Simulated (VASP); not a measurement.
# ScCuO2 (P6_3/mmc) in VASP: electric field gradients with LDA

Aim: the electric field gradients of ScCuO2 with LDA.

All numbers are computed with VASP 6.6.1; they aren't measurements. Logs are shortened: lines on timing, memory, paths and dates and some standing lists are left out, and cuts for length are marked.

### 1 The structure

Symmetry: P6_3/mmc, No. 194, hexagonal system. The conventional cell has a = 3.215 Å, b = 3.215 Å, c = 11.386 Å, α = 90.00°, β = 90.00°, γ = 120.00°. Sc (site symmetry -3m) has 6 O at 2.12 Å as nearest neighbours. Cu (site symmetry -6m2) is surrounded by 2 O at 1.83 Å. O (site symmetry 3m) has 1 Cu at 1.83 Å as nearest neighbours.

### 2 Electric field gradients, LDA

File INCAR:

```
SYSTEM = ScCuO2
PREC     = Accurate       ! precision mode
ENCUT    = 520            ! plane-wave cutoff, eV
EDIFF    = 1E-8           ! SCF threshold, eV
ISMEAR   = 0              ! smearing method
SIGMA    = 0.01           ! smearing width, eV
LREAL    = .FALSE.        ! projectors in reciprocal space
LASPH    = .TRUE.         ! aspherical terms in the spheres
NELM     = 100            ! most SCF steps
ALGO     = Normal         ! electronic algorithm
ISIF     = 2              ! what is computed and relaxed
LWAVE    = .FALSE.        ! write WAVECAR
LCHARG   = .FALSE.        ! write CHGCAR
GGA      = CA             ! functional
LEFG     = .TRUE.       
NBANDS   = 44             ! bands
```

File KPOINTS:

```
regular mesh
0
G
  7 7 2
  0 0 0
```

File POSCAR:

```
ScCuO2
1.0
    3.2146000000      0.0000000000      0.0000000000
   -1.6073000000      2.7839252600      0.0000000000
    0.0000000000      0.0000000000     11.3857000000
Sc Cu O
2 2 4
Direct
    0.0000000000      0.0000000000      0.5000000000
    0.0000000000      0.0000000000      0.0000000000
    0.3333333345      0.6666666691      0.2500000000
    0.6666666673      0.3333333345      0.7500000000
    0.3333333345      0.6666666691      0.0892800004
    0.6666666673      0.3333333345      0.5892800004
    0.3333333345      0.6666666691      0.4107199996
    0.6666666673      0.3333333345      0.9107199996
```

Potentials or basis: VASP PAW LDA potentials, release 64 (Sc_sv, Cu, O).

The run is started by

```sh
$ cat potpaw_LDA.64/Sc_sv/POTCAR potpaw_LDA.64/Cu/POTCAR potpaw_LDA.64/O/POTCAR > POTCAR
$ mpirun -np 1 vasp_std > vasp.out
```

OUTCAR:

```text
SYSTEM = ScCuO2
   PREC = Accurate
   ENCUT = 520
   EDIFF = 1E-8
   ISMEAR = 0
   LREAL = .FALSE.
   LASPH = .TRUE.
   NELM = 100
   ISIF = 2
   GGA = CA

 ion  position               nearest neighbor table
   1  0.000  0.000  0.500-   6 2.12   7 2.12   7 2.12   6 2.12   6 2.12   7 2.12
   2  0.000  0.000  0.000-   8 2.12   5 2.12   5 2.12   8 2.12   8 2.12   5 2.12
   3  0.333  0.667  0.250-   5 1.83   7 1.83
   4  0.667  0.333  0.750-   6 1.83   8 1.83
   5  0.333  0.667  0.089-   3 1.83   2 2.12   2 2.12   2 2.12
   6  0.667  0.333  0.589-   4 1.83   1 2.12   1 2.12   1 2.12
   7  0.333  0.667  0.411-   3 1.83   1 2.12   1 2.12   1 2.12
   8  0.667  0.333  0.911-   4 1.83   2 2.12   2 2.12   2 2.12

  LATTYP: Found a hexagonal cell.
 ALAT       =     3.2146000000
 C/A-ratio  =     3.5418714615

  Lattice vectors:

 A1 = (   3.2146000000,   0.0000000000,   0.0000000000)
 A2 = (  -1.6073000000,   2.7839252600,   0.0000000000)
 A3 = (   0.0000000000,   0.0000000000,  11.3857000000)

Analysis of symmetry for initial positions (statically):
=====================================================================
 Subroutine PRICEL returns:
 Original cell was already a primitive cell.

 Routine SETGRP: Setting up the symmetry group for a
 hexagonal supercell.

 Subroutine GETGRP returns: Found 24 space group operations
 (whereof 12 operations were pure point group operations)
 out of a pool of 24 trial point group operations.

The static configuration has the point symmetry D_3d.
 The point group associated with its full space group is D_6h.

Analysis of symmetry for dynamics (positions and initial velocities):
=====================================================================
 Subroutine PRICEL returns:
 Original cell was already a primitive cell.

 Routine SETGRP: Setting up the symmetry group for a
 hexagonal supercell.

 Subroutine GETGRP returns: Found 24 space group operations
 (whereof 12 operations were pure point group operations)
 out of a pool of 24 trial point group operations.

[... 910 lines left out ...]
     43       9.2887      0.00000
     44       9.2889      0.00000

------------------------ aborting loop because EDIFF is reached ----------------------------------------

  FORCE on cell =-STRESS in cart. coord.  units (eV):
  Direction    XX          YY          ZZ          XY          YZ          ZX
  --------------------------------------------------------------------------------------
  -------------------------------------------------------------------------------------
  Total       -3.1244469     -3.1244469     -5.9959049      0.0000000      0.0000000      0.0000000
  in kB      -49.1291765    -49.1291764    -94.2803243      0.0000000      0.0000000      0.0000000
  external PRESSURE =     -64.1795591 kB  Pullay stress =       0.0000000 kB

 VOLUME and BASIS-vectors are now :
 -----------------------------------------------------------------------------
  energy-cutoff  :      520.00
  volume of cell :      101.89
      direct lattice vectors                 reciprocal lattice vectors
     3.214600000  0.000000000  0.000000000     0.311080694  0.179602523  0.000000000
    -1.607300000  2.783925260  0.000000000     0.000000000  0.359205046  0.000000000
     0.000000000  0.000000000 11.385700000     0.000000000  0.000000000  0.087829470

 POSITION                                       TOTAL-FORCE (eV/Angst)
 -----------------------------------------------------------------------------------
      0.00000      0.00000      5.69285        -0.000000      0.000000     -0.000000
      0.00000      0.00000      0.00000         0.000000      0.000000     -0.000000
     -0.00000      1.85595      2.84642         0.000000     -0.000000     -0.000000
      1.60730      0.92798      8.53927        -0.000000      0.000000     -0.000000
     -0.00000      1.85595      1.01652        -0.000000      0.000000      0.208182
      1.60730      0.92798      6.70937         0.000000     -0.000000      0.208182
     -0.00000      1.85595      4.67633        -0.000000      0.000000     -0.208182
      1.60730      0.92798     10.36918         0.000000     -0.000000     -0.208182
 -----------------------------------------------------------------------------------
    total drift:                                0.000000     -0.000027     -0.000000

  FREE ENERGIE OF THE ION-ELECTRON SYSTEM (eV)
  ---------------------------------------------------
  free  energy   TOTEN  =       -65.1630483052 eV

  energy  without entropy=      -65.1630483052  energy(sigma->0) =      -65.16304831

 Electric field gradients (V/A^2)
---------------------------------------------------------------------
 ion       V_xx      V_yy      V_zz      V_xy      V_xz      V_yz
---------------------------------------------------------------------
   1     -20.434   -20.435    40.869    -0.001    -0.000     0.000
   2     -20.434   -20.435    40.869    -0.001     0.000    -0.000
   3      37.620    37.618   -75.238    -0.001     0.000    -0.000
   4      37.620    37.618   -75.238    -0.001     0.000    -0.000
   5     -22.228   -22.232    44.460    -0.003    -0.000     0.000
   6     -22.228   -22.232    44.460    -0.003     0.000    -0.000
   7     -22.228   -22.232    44.460    -0.003     0.000    -0.000
   8     -22.228   -22.232    44.460    -0.003    -0.000     0.000
---------------------------------------------------------------------

 Electric field gradients after diagonalization (V/A^2)
 (convention: |V_zz| > |V_xx| > |V_yy|)
----------------------------------------------------------------------
 ion       V_xx      V_yy      V_zz     asymmetry (V_yy - V_xx)/ V_zz
----------------------------------------------------------------------
   1     -20.435   -20.434    40.869       0.000
   2     -20.435   -20.434    40.869       0.000
   3      37.620    37.618   -75.238       0.000
   4      37.620    37.618   -75.238       0.000
   5     -22.233   -22.227    44.460       0.000
   6     -22.233   -22.227    44.460       0.000
   7     -22.233   -22.227    44.460       0.000
   8     -22.233   -22.227    44.460       0.000
----------------------------------------------------------------------

           NMR quadrupolar parameters

 Cq : quadrupolar parameter    Cq=e*Q*V_zz/h
 eta: asymmetry parameters     (V_yy - V_xx)/ V_zz
 Q  : nuclear electric quadrupole moment in mb (millibarn)
----------------------------------------------------------------------
 ion       Cq(MHz)       eta       Q (mb)
----------------------------------------------------------------------
   1       0.099       0.000       1.000
   2       0.099       0.000       1.000
   3      -0.182       0.000       1.000
   4      -0.182       0.000       1.000
   5       0.108       0.000       1.000
   6       0.108       0.000       1.000
   7       0.108       0.000       1.000
   8       0.108       0.000       1.000
----------------------------------------------------------------------
```

OSZICAR:

```text
N       E                     dE             d eps       ncg     rms          rms(c)
DAV:   1     0.100868682410E+04    0.10087E+04   -0.29989E+04  1408   0.202E+03
DAV:   2     0.142815412887E+03   -0.86587E+03   -0.84183E+03  1440   0.600E+02
DAV:   3    -0.546018537601E+02   -0.19742E+03   -0.18808E+03  2272   0.277E+02
DAV:   4    -0.786963834732E+02   -0.24095E+02   -0.22900E+02  2280   0.102E+02
DAV:   5    -0.797707083385E+02   -0.10743E+01   -0.10603E+01  2240   0.240E+01    0.281E+01
DAV:   6    -0.691205936501E+02    0.10650E+02   -0.10960E+02  2288   0.126E+02    0.163E+01
DAV:   7    -0.649505136991E+02    0.41701E+01   -0.21036E+01  1912   0.124E+02    0.781E+00
DAV:   8    -0.652782466848E+02   -0.32773E+00   -0.74192E+00  2168   0.171E+01    0.357E+00
DAV:   9    -0.651805716167E+02    0.97675E-01   -0.66229E-01  2312   0.830E+00    0.124E+00
DAV:  10    -0.651649377852E+02    0.15634E-01   -0.12618E-01  2360   0.625E+00    0.448E-01
DAV:  11    -0.651631738146E+02    0.17640E-02   -0.19662E-02  2496   0.178E+00    0.127E-01
DAV:  12    -0.651631194045E+02    0.54410E-04   -0.20473E-03  2344   0.529E-01    0.719E-02
DAV:  13    -0.651630468061E+02    0.72598E-04   -0.50960E-04  2440   0.484E-01    0.156E-02
DAV:  14    -0.651630494455E+02   -0.26394E-05   -0.72713E-05  2412   0.885E-02    0.936E-03
DAV:  15    -0.651630482732E+02    0.11723E-05   -0.96975E-06  2528   0.436E-02    0.291E-03
DAV:  16    -0.651630483344E+02   -0.61210E-07   -0.16549E-06  2376   0.125E-02    0.117E-03
DAV:  17    -0.651630483045E+02    0.29906E-07   -0.10179E-07  2184   0.345E-03    0.483E-04
DAV:  18    -0.651630483052E+02   -0.67757E-09   -0.31348E-08  1340   0.137E-03
   1 F= -.65163048E+02 E0= -.65163048E+02  d E =-.546420E-46
```

stdout:

```text
POSCAR found type information on POSCAR ScCuO
 POSCAR found :  3 types and       8 ions
 scaLAPACK will be used
 LDA part: xc-table for (Slater(with rela. corr.)+CA(PZ))
 , standard interpolation
 POSCAR, INCAR and KPOINTS ok, starting setup
 FFT: planning ... GRIDC
 FFT: planning ... GRID_SOFT
 FFT: planning ... GRID
 WAVECAR not read
 entering main loop
ion   1

ion   2

ion   3

ion   4

ion   5

ion   6

ion   7

ion   8
```

Run time: 56 s. Hardware: 1 thread of Intel Xeon 6975P-C (Granite Rapids), shared host; peak memory 0.21 GiB.

What came out:

* Free energy: -65.1630 eV
* Pressure: -6.4 GPa
* Largest force: 0.208 eV/Å
* Band gap on the k mesh: 2.44 eV, indirect (least direct gap 2.55 eV)

Forces in eV/Å, atoms in the order of the input:
```
Sc   0.000  0.000  0.000
Sc   0.000  0.000  0.000
Cu   0.000  0.000  0.000
Cu   0.000  0.000  0.000
O    0.000  0.000  0.208
O    0.000  0.000  0.208
O    0.000  0.000 -0.208
O    0.000  0.000 -0.208
```

Electric field gradients, principal values (V/Å²):
| atom | Vxx | Vyy | Vzz |
| --- | --- | --- | --- |
| 1 Sc | -20.434 | -20.435 | 40.869 |
| 2 Sc | -20.434 | -20.435 | 40.869 |
| 3 Cu | 37.618 | 37.620 | -75.238 |
| 4 Cu | 37.618 | 37.620 | -75.238 |
| 5 O | -22.227 | -22.233 | 44.460 |
| 6 O | -22.227 | -22.233 | 44.460 |
| 7 O | -22.227 | -22.233 | 44.460 |
| 8 O | -22.227 | -22.233 | 44.460 |

Caveat: an odd mesh through Γ misses points on the zone boundary, where band edges often lie.
